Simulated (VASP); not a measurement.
# Tl with LDA: from relaxation to properties

Aim: relax Tl, then compute properties on the relaxed cell. The steps: full relaxation (LDA), second relaxation, single point with fields (LDA), band structure (LDA), density of states (LDA), core levels (LDA) and zone-centre phonons (LDA). The start is a computed cell from the Materials Project.

Program: VASP 6.6.1. Level of theory: LDA; plane waves and PAW (Tl_d). Results are calculated unless marked as measured.

Report form: the programs' logs are mostly left out.

## 1. Starting point

Before any relaxation, the start is as follows. The structure is hexagonal, space group P6_3/mmc (No. 194). The conventional cell has a = 3.509 Å, b = 3.509 Å, c = 11.266 Å, α = 90.00°, β = 90.00°, γ = 120.00°. Nearest to Tl lie 12 Tl at 3.47 to 3.51 Å. Nearest to Tl lie 12 Tl at 3.47 to 3.51 Å.

As a file:

```cif
data_structure
_symmetry_space_group_name_H-M 'P 1'
_symmetry_Int_Tables_number 1
_cell_length_a 3.5086
_cell_length_b 3.5086
_cell_length_c 11.2656
_cell_angle_alpha 90.000
_cell_angle_beta 90.000
_cell_angle_gamma 120.000
_cell_volume 120.11
loop_
_atom_site_label
_atom_site_type_symbol
_atom_site_fract_x
_atom_site_fract_y
_atom_site_fract_z
_atom_site_occupancy
Tl1 Tl 0.66667 0.33333 0.75000 1
Tl2 Tl 0.00000 0.00000 0.50000 1
Tl3 Tl 0.33333 0.66667 0.25000 1
Tl4 Tl 0.00000 0.00000 0.00000 1
```

## 2. Full relaxation (LDA)

Properties are meant for the cell that this level of theory prefers, so cell and atoms are relaxed first (ISIF = 3) until forces and stress are small; EDIFFG sets the threshold. LDA, the lowest rung, knows the local density alone.

The input, INCAR:

```
SYSTEM = Tl
PREC = Accurate
ENCUT = 400
EDIFF = 1E-06
NELM = 100
ISMEAR = -1
SIGMA = 0.05
LREAL = .FALSE.
ALGO = Normal
GGA = CA
NBANDS = 32
LORBIT = 11
LWAVE = .FALSE.
LCHARG = .FALSE.
KPAR = 2
IBRION = 2
NSW = 60
ISIF = 3
EDIFFG = -0.01
```

The input, POSCAR:

```
Tl
1.0
    3.5086375776      0.0000000000      0.0000000000
   -1.7543187888      3.0385692748      0.0000000000
    0.0000000000      0.0000000000     11.2656046300
Tl
4
Direct
    0.6666666667      0.3333333333      0.7500000000
    0.0000000000      0.0000000000      0.5000000000
    0.3333333333      0.6666666667      0.2500000000
    0.0000000000      0.0000000000      0.0000000000
```

The input, KPOINTS:

```
Automatic mesh
0
Gamma
7 7 2
0 0 0
```

Potentials, in the order of the species: Tl_d (LDA family, release 64).

Command:

```
$ mpirun -np 2 vasp_std
```

The job ended after 51 s (2 MPI ranks of Intel Xeon 6975P-C (Granite Rapids), shared host; peak memory 0.36 GiB).

The k-mesh is coarse for a metal. After so large a change of volume the plane waves of the start cell no longer fit, so the final stress carries a basis-set error. The run keeps the 24 symmetry operations of its start, so it cannot find a distortion of lower symmetry.

The steps of the relaxation:

```csv
step,energy less that of the first step (eV),largest force (eV/Å),pressure (GPa),volume (Å³)
1,0.0000,0.0000,-3.20,120.11
2,-0.1228,0.0000,-0.31,109.99
3,-0.1238,0.0000,0.03,109.16
4,-0.1260,0.0000,0.01,109.14
5,-0.1316,0.0000,0.09,109.06
6,-0.1415,0.0000,0.28,108.82
7,-0.1518,0.0000,1.03,108.00
8,-0.1529,0.0000,0.94,108.19
9,-0.1541,0.0000,0.81,108.56
10,-0.1542,0.0000,0.75,108.72
11,-0.1554,0.0000,0.66,108.91
12,-0.1580,0.0000,0.37,109.50
13,-0.1593,0.0000,-0.11,110.68
14,-0.1595,0.0000,0.04,110.38
```

```csv
cell as run,before,after,change
a (Å),3.509,3.589,+2.3 %
b (Å),3.509,3.589,+2.3 %
c (Å),11.266,9.895,-12.2 %
volume (Å³/atom),30.03,27.59,-8.1 %
```

Final coordinates:

```
Tl
1.0
     3.58898    0.00000    0.00000
    -1.79449    3.10815    0.00000
     0.00000    0.00000    9.89490
Tl
4
Direct
  0.66667 0.33333 0.75000
  0.00000 0.00000 0.50000
  0.33333 0.66667 0.25000
  0.00000 0.00000 0.00000
```

Numbers from this step:

- electrons: 52
- bands: 32
- irreducible k-points: 16
- symmetry operations: 24
- free energy (TOTEN): -11.68 eV
- energy at zero smearing: -11.68 eV
- Fermi energy: 6.754 eV
- pressure: 0.03823 GPa
- metallic: yes
- SCF cycles over all ionic steps: 95

It ends with forces that vanish by symmetry and a pressure of 0.04 GPa.

## 3. Second relaxation

A relaxation keeps the plane waves of the cell it began with, so it is repeated from the new cell, on a basis made for it. The mesh changes with the cell too.

INCAR is that of step 2.

The input, POSCAR:

```
Tl
1.0
    3.5889817745      0.0000000000      0.0000000000
   -1.7944908872      3.1081493903      0.0000000000
    0.0000000000      0.0000000000      9.8948968510
Tl
4
Direct
    0.6666666667      0.3333333333      0.7500000000
    0.0000000000      0.0000000000      0.5000000000
    0.3333333333      0.6666666667      0.2500000000
    0.0000000000      0.0000000000      0.0000000000
```

The input, KPOINTS:

```
Automatic mesh
0
Gamma
7 7 3
0 0 0
```

Command:

```
$ mpirun -np 2 vasp_std
```

Run time: 31 s. Hardware: 2 MPI ranks; peak memory 0.33 GiB; 61 s of CPU time.

Relaxation path:

```csv
step,energy less that of the first step (eV),largest force (eV/Å),pressure (GPa),volume (Å³)
1,0.0000,0.0000,0.37,110.38
2,-0.0512,0.0000,-0.28,111.36
3,-0.1162,0.0000,-1.86,113.94
4,-0.1180,0.0000,-1.55,113.42
5,-0.1451,0.0000,-0.47,109.87
6,-0.1454,0.0000,-0.30,109.45
7,-0.1455,0.0000,-0.36,109.53
8,-0.1470,0.0000,-0.07,108.97
9,-0.1471,0.0000,-0.03,108.89
```

```csv
"conventional cell, symmetrised",before,after,change
a (Å),3.589,3.425,-4.6 %
b (Å),3.589,3.425,-4.6 %
c (Å),9.895,10.718,+8.3 %
volume (Å³/atom),27.59,27.22,-1.4 %
```

Final coordinates:

```xyz
4
Lattice="3.4250 0.0000 0.0000 -1.7125 2.9661 0.0000 0.0000 0.0000 10.7183" Properties=species:S:1:pos:R:3 pbc="T T T"
Tl    1.7125    0.9887    8.0387
Tl    0.0000    0.0000    5.3591
Tl    0.0000    1.9774    2.6796
Tl    0.0000    0.0000    0.0000
```

This step gave:

```
free energy (TOTEN)             : -11.73 eV
energy at zero smearing         : -11.73 eV
Fermi energy                    : 6.663 eV
pressure                        : -0.02854 GPa
SCF cycles over all ionic steps : 65
```

It ends with forces that vanish by symmetry and a pressure of -0.03 GPa.

## 4. Single point with fields (LDA)

A single point on the relaxed cell gives a clean self-consistent state, with density, ELF and potential written out.

INCAR, as its differences from that of step 3:

```diff
@@ -13,7 +13,5 @@
 LWAVE = .FALSE.
-LCHARG = .FALSE.
-KPAR = 2
-IBRION = 2
-NSW = 60
-ISIF = 3
-EDIFFG = -0.01
+LCHARG = .TRUE.
+ISIF = 2
+LELF = .TRUE.
+LVHAR = .TRUE.
```

The input, POSCAR:

```
Tl
1.0
    3.4249901296      0.0000000000      0.0000000000
   -1.7124950648      2.9661284598      0.0000000000
    0.0000000000      0.0000000000     10.7182604934
Tl
4
Direct
    0.6666666667      0.3333333333      0.7500000000
    0.0000000000      0.0000000000      0.5000000000
    0.3333333333      0.6666666667      0.2500000000
    0.0000000000      0.0000000000      0.0000000000
```

The input, KPOINTS:

```
Automatic mesh
0
Gamma
8 8 2
0 0 0
```

Command:

```
$ mpirun -np 2 vasp_std
```

The job ended after 7.6 s (2 MPI ranks; peak memory 0.27 GiB; 14 s of CPU time).

Numbers from this step:

- SCF cycles: 11
- irreducible k-points: 20
- free energy (TOTEN): -11.53 eV
- energy at zero smearing: -11.52 eV
- Fermi energy: 6.782 eV
- pressure: 0.2298 GPa

Valence electrons inside each PAW sphere by angular momentum. Sphere charges, by row:

```csv
atom,s (e),p (e),d (e),tot (e)
Tl1,1.173,0.429,9.633,11.23
Tl2,1.187,0.414,9.635,11.24
Tl3,1.173,0.429,9.633,11.23
Tl4,1.187,0.414,9.635,11.24
```

ELF in the ac plane at fractional y = 0.000, with atoms of Tl within 0.2 Å of it. It is the smooth field of the valence electrons, not physical close to the nuclei.

Values, 24 rows by 14 columns, each cell a mean:
```
0.07 0.10 0.23 0.41 0.41 0.31 0.21 0.16 0.23 0.32 0.43 0.37 0.19 0.09
0.35 0.38 0.42 0.40 0.31 0.24 0.17 0.14 0.18 0.25 0.34 0.41 0.41 0.37
0.34 0.33 0.30 0.25 0.20 0.17 0.16 0.16 0.16 0.17 0.21 0.26 0.30 0.33
0.19 0.18 0.17 0.17 0.20 0.23 0.26 0.27 0.25 0.23 0.19 0.17 0.17 0.18
0.14 0.15 0.18 0.24 0.29 0.33 0.37 0.38 0.36 0.32 0.27 0.22 0.18 0.15
0.15 0.16 0.21 0.27 0.33 0.40 0.44 0.45 0.43 0.39 0.31 0.25 0.20 0.16
0.15 0.16 0.20 0.26 0.32 0.38 0.42 0.43 0.41 0.37 0.30 0.25 0.19 0.16
0.15 0.15 0.17 0.21 0.25 0.29 0.32 0.33 0.32 0.29 0.24 0.19 0.16 0.15
0.25 0.24 0.21 0.18 0.17 0.19 0.20 0.21 0.20 0.18 0.17 0.19 0.22 0.24
0.40 0.40 0.37 0.31 0.25 0.19 0.15 0.14 0.16 0.20 0.26 0.33 0.38 0.40
0.20 0.25 0.36 0.43 0.37 0.27 0.19 0.15 0.21 0.29 0.39 0.42 0.33 0.23
0.23 0.06 0.16 0.38 0.43 0.32 0.22 0.17 0.24 0.34 0.44 0.33 0.12 0.06
0.07 0.10 0.23 0.41 0.41 0.31 0.21 0.16 0.23 0.32 0.43 0.37 0.19 0.09
0.35 0.38 0.42 0.40 0.31 0.24 0.17 0.14 0.18 0.25 0.34 0.41 0.41 0.37
0.34 0.33 0.30 0.25 0.20 0.17 0.16 0.16 0.16 0.17 0.21 0.26 0.30 0.33
0.19 0.18 0.17 0.17 0.20 0.23 0.26 0.27 0.25 0.23 0.19 0.17 0.17 0.18
0.14 0.15 0.18 0.24 0.29 0.33 0.37 0.38 0.36 0.32 0.27 0.22 0.18 0.15
0.15 0.16 0.21 0.27 0.33 0.40 0.44 0.45 0.43 0.39 0.31 0.25 0.20 0.16
0.15 0.16 0.20 0.26 0.32 0.38 0.42 0.43 0.41 0.37 0.30 0.25 0.19 0.16
0.15 0.15 0.17 0.21 0.25 0.29 0.32 0.33 0.32 0.29 0.24 0.19 0.16 0.15
0.25 0.24 0.21 0.18 0.17 0.19 0.20 0.21 0.20 0.18 0.17 0.19 0.22 0.24
0.40 0.40 0.37 0.31 0.25 0.19 0.15 0.14 0.16 0.20 0.26 0.33 0.38 0.40
0.20 0.25 0.36 0.43 0.37 0.27 0.19 0.15 0.21 0.29 0.39 0.42 0.33 0.23
0.23 0.06 0.16 0.38 0.43 0.32 0.22 0.17 0.24 0.34 0.44 0.33 0.12 0.06
```
Columns run along a (3.4 Å), rows up along c (10.7 Å). Atoms in or near the plane, at fractional coordinates: Tl at (0.00, 0.50), Tl at (0.00, 0.00).

Valence density in the ac plane at fractional y = 0.000, with atoms of Tl within 0.2 Å of it. It is the smooth field of the valence electrons, not physical close to the nuclei.

Values in e/Å³, 24 rows by 14 columns, each cell a mean:
```
5.4 4.5 3.0 1.4 0.5 0.3 0.1 0.1 0.2 0.3 0.7 1.8 3.3 4.8
1.9 1.6 1.1 0.5 0.3 0.2 0.1 0.1 0.1 0.2 0.3 0.7 1.2 1.7
0.4 0.3 0.3 0.2 0.1 0.1 0.1 0.1 0.1 0.1 0.1 0.2 0.3 0.3
0.1 0.1 0.1 0.1 0.1 0.1 0.2 0.2 0.2 0.1 0.1 0.1 0.1 0.1
0.1 0.1 0.1 0.1 0.2 0.3 0.4 0.4 0.4 0.3 0.2 0.1 0.1 0.1
0.1 0.1 0.1 0.2 0.3 0.4 0.6 0.7 0.6 0.4 0.3 0.2 0.1 0.1
0.1 0.1 0.1 0.2 0.3 0.4 0.5 0.6 0.5 0.4 0.2 0.2 0.1 0.1
0.1 0.1 0.1 0.1 0.2 0.2 0.3 0.3 0.2 0.2 0.2 0.1 0.1 0.1
0.2 0.2 0.1 0.1 0.1 0.1 0.1 0.1 0.1 0.1 0.1 0.1 0.1 0.2
0.8 0.7 0.5 0.3 0.2 0.1 0.1 0.1 0.1 0.1 0.2 0.3 0.5 0.7
3.3 2.8 1.9 0.9 0.4 0.2 0.1 0.1 0.1 0.2 0.5 1.1 2.0 2.9
6.7 5.5 3.6 1.8 0.6 0.3 0.2 0.1 0.2 0.3 0.8 2.2 4.0 5.9
5.4 4.5 3.0 1.4 0.5 0.3 0.1 0.1 0.2 0.3 0.7 1.8 3.3 4.8
1.9 1.6 1.1 0.5 0.3 0.2 0.1 0.1 0.1 0.2 0.3 0.7 1.2 1.7
0.4 0.3 0.3 0.2 0.1 0.1 0.1 0.1 0.1 0.1 0.1 0.2 0.3 0.3
0.1 0.1 0.1 0.1 0.1 0.1 0.2 0.2 0.2 0.1 0.1 0.1 0.1 0.1
0.1 0.1 0.1 0.1 0.2 0.3 0.4 0.4 0.4 0.3 0.2 0.1 0.1 0.1
0.1 0.1 0.1 0.2 0.3 0.4 0.6 0.7 0.6 0.4 0.3 0.2 0.1 0.1
0.1 0.1 0.1 0.2 0.3 0.4 0.5 0.6 0.5 0.4 0.2 0.2 0.1 0.1
0.1 0.1 0.1 0.1 0.2 0.2 0.3 0.3 0.2 0.2 0.2 0.1 0.1 0.1
0.2 0.2 0.1 0.1 0.1 0.1 0.1 0.1 0.1 0.1 0.1 0.1 0.1 0.2
0.8 0.7 0.5 0.3 0.2 0.1 0.1 0.1 0.1 0.1 0.2 0.3 0.5 0.7
3.3 2.8 1.9 0.9 0.4 0.2 0.1 0.1 0.1 0.2 0.5 1.1 2.0 2.9
6.7 5.5 3.6 1.8 0.6 0.3 0.2 0.1 0.2 0.3 0.8 2.2 4.0 5.9
```
Columns run along a (3.4 Å), rows up along c (10.7 Å). Atoms in or near the plane, at fractional coordinates: Tl at (0.00, 0.50), Tl at (0.00, 0.00).

Electrostatic potential energy in the ac plane at fractional y = 0.000, with atoms of Tl within 0.2 Å of it. With pseudopotentials it is smooth inside the atoms' cores, unlike the true potential.

Ten even steps from '0' (-75 eV) to '9' (3 eV), each cell a mean:
```
00258999997410
44689999999764
99999999999999
99999999999999
99999998999999
99999877889999
99999988899999
99999999999999
99999999999999
77899999999987
12468999998632
00147999997300
00258999997410
44689999999764
99999999999999
99999999999999
99999998999999
99999887889999
99999888899999
99999999999999
99999999999999
77899999999987
12468999998632
00147999997300
```
Columns run along a (3.4 Å; values clipped at the 3rd and 97th percentile), rows up along c (10.7 Å). Atoms in or near the plane, at fractional coordinates: Tl at (0.00, 0.50), Tl at (0.00, 0.00).

In this run the pressure is 0.23 GPa, small enough to go on.

## 5. Band structure (LDA)

Levels along the symmetry lines show where the bands peak and cross; KPOINTS_OPT computes them in the converged potential.

The input, INCAR:

```
SYSTEM = Tl
PREC = Accurate
ENCUT = 400
EDIFF = 1E-06
NELM = 100
ISMEAR = -1
SIGMA = 0.05
LREAL = .FALSE.
ALGO = Normal
GGA = CA
NBANDS = 40
LORBIT = 11
LWAVE = .FALSE.
LCHARG = .FALSE.
KPAR = 2
```

POSCAR is that of step 4.

KPOINTS is that of step 4.

The input, KPOINTS_OPT:

```
Line mode
16
Line-mode
Reciprocal
  0.00000000   0.00000000   0.00000000 GAMMA
  0.50000000   0.00000000   0.00000000 M

  0.50000000   0.00000000   0.00000000 M
  0.33333333   0.33333333   0.00000000 K

  0.33333333   0.33333333   0.00000000 K
  0.00000000   0.00000000   0.00000000 GAMMA

  0.00000000   0.00000000   0.00000000 GAMMA
  0.00000000   0.00000000   0.50000000 A

  0.00000000   0.00000000   0.50000000 A
  0.50000000   0.00000000   0.50000000 L

  0.50000000   0.00000000   0.50000000 L
  0.33333333   0.33333333   0.50000000 H

  0.33333333   0.33333333   0.50000000 H
  0.00000000   0.00000000   0.50000000 A

  0.50000000   0.00000000   0.50000000 L
  0.50000000   0.00000000   0.00000000 M

  0.33333333   0.33333333   0.00000000 K
  0.33333333   0.33333333   0.50000000 H
```

Command:

```
$ mpirun -np 2 vasp_std
```

The job ended after 39 s (2 MPI ranks; peak memory 0.41 GiB).

Spin-orbit coupling is off here; with elements this heavy it splits and shifts levels by tenths of an eV or more.

This step gave:

```yaml
bands: 40
pressure: 0.2204 GPa
```

Electronic bands along the path, in eV, zero at the Fermi level; # counts the bands kept:

```csv
point,#3,#4,#5,#6,#7,#8,#9,#10
Γ,-8.80,-4.84,-2.95,3.87,3.90,8.00,8.00,9.05
0.53 of the way,-7.36,-4.01,-1.26,1.23,2.21,2.30,5.07,5.10
M,-4.70,-3.96,-2.86,-2.54,-0.01,0.41,1.98,3.08
0.53 of the way,-4.44,-3.88,-2.26,-1.93,0.00,0.68,1.88,1.93
K,-4.39,-4.05,-1.02,-0.68,-0.68,-0.56,-0.56,2.05
0.47 of the way,-6.90,-3.76,-0.74,1.36,1.42,1.80,2.93,3.47
Γ,-8.80,-4.84,-2.95,3.87,3.90,8.00,8.00,9.05
0.47 of the way,-7.99,-5.57,-2.05,1.89,5.99,8.07,8.07,8.68
A,-6.85,-6.85,-0.22,-0.22,8.30,8.30,8.30,8.30
0.47 of the way,-5.85,-5.85,0.51,0.51,2.75,2.75,4.94,4.94
L,-4.63,-4.63,-1.74,-1.74,-1.09,-1.09,3.88,3.88
0.47 of the way,-4.41,-4.41,-1.44,-1.44,-0.72,-0.72,1.93,1.93
H,-4.37,-4.37,-1.31,-1.31,0.09,0.09,1.02,1.02
0.47 of the way,-5.16,-5.16,0.48,0.48,2.22,2.22,2.57,2.57
A,-6.85,-6.85,-0.22,-0.22,8.30,8.30,8.30,8.30
jump to L,-4.63,-4.63,-1.74,-1.74,-1.09,-1.09,3.88,3.88
0.47 of the way,-4.76,-4.27,-2.47,-2.04,-0.71,-0.20,2.81,3.71
M,-4.70,-3.96,-2.86,-2.54,-0.01,0.41,1.98,3.08
jump to K,-4.39,-4.05,-1.02,-0.68,-0.68,-0.56,-0.56,2.05
0.53 of the way,-4.38,-4.19,-1.15,-1.15,-0.67,0.20,0.20,1.09
H,-4.37,-4.37,-1.31,-1.31,0.09,0.09,1.02,1.02
```

There is no gap at this level.

## 6. Density of states (LDA)

Here the states are counted by energy and projected on the atoms. The mesh is finer than in the run before.

INCAR, as its differences from that of step 5:

```diff
@@ -5,3 +5,3 @@
 NELM = 100
-ISMEAR = -1
+ISMEAR = -5
 SIGMA = 0.05
@@ -15 +15,2 @@
 KPAR = 2
+NEDOS = 2001
```

POSCAR is that of step 5.

The input, KPOINTS:

```
Automatic mesh
0
Gamma
11 11 3
0 0 0
```

Command:

```
$ mpirun -np 2 vasp_std
```

Elapsed: 12 s, on 2 MPI ranks; peak memory 0.38 GiB.

[end of part 1 of 2]

[Lines on the potential files, build, host, timing and source positions are cut from VASP's logs without a mark.]

[Logs are printed without paths, hosts, clocks, repeated set-up lines and the standing remarks that a program may print on its own settings, such as how far it seeks lower states.]

[Hosts, paths, dates, database ids (printed as entryN), source tags and the programs' standing remarks are cut or masked in the printed files.]

[A measured line is paired with the nearest computed mode of its activity, which favours agreement.]

[In band tables of VASP the shares of atoms and orbitals are scaled to a sum of 1 inside the atoms' spheres.]
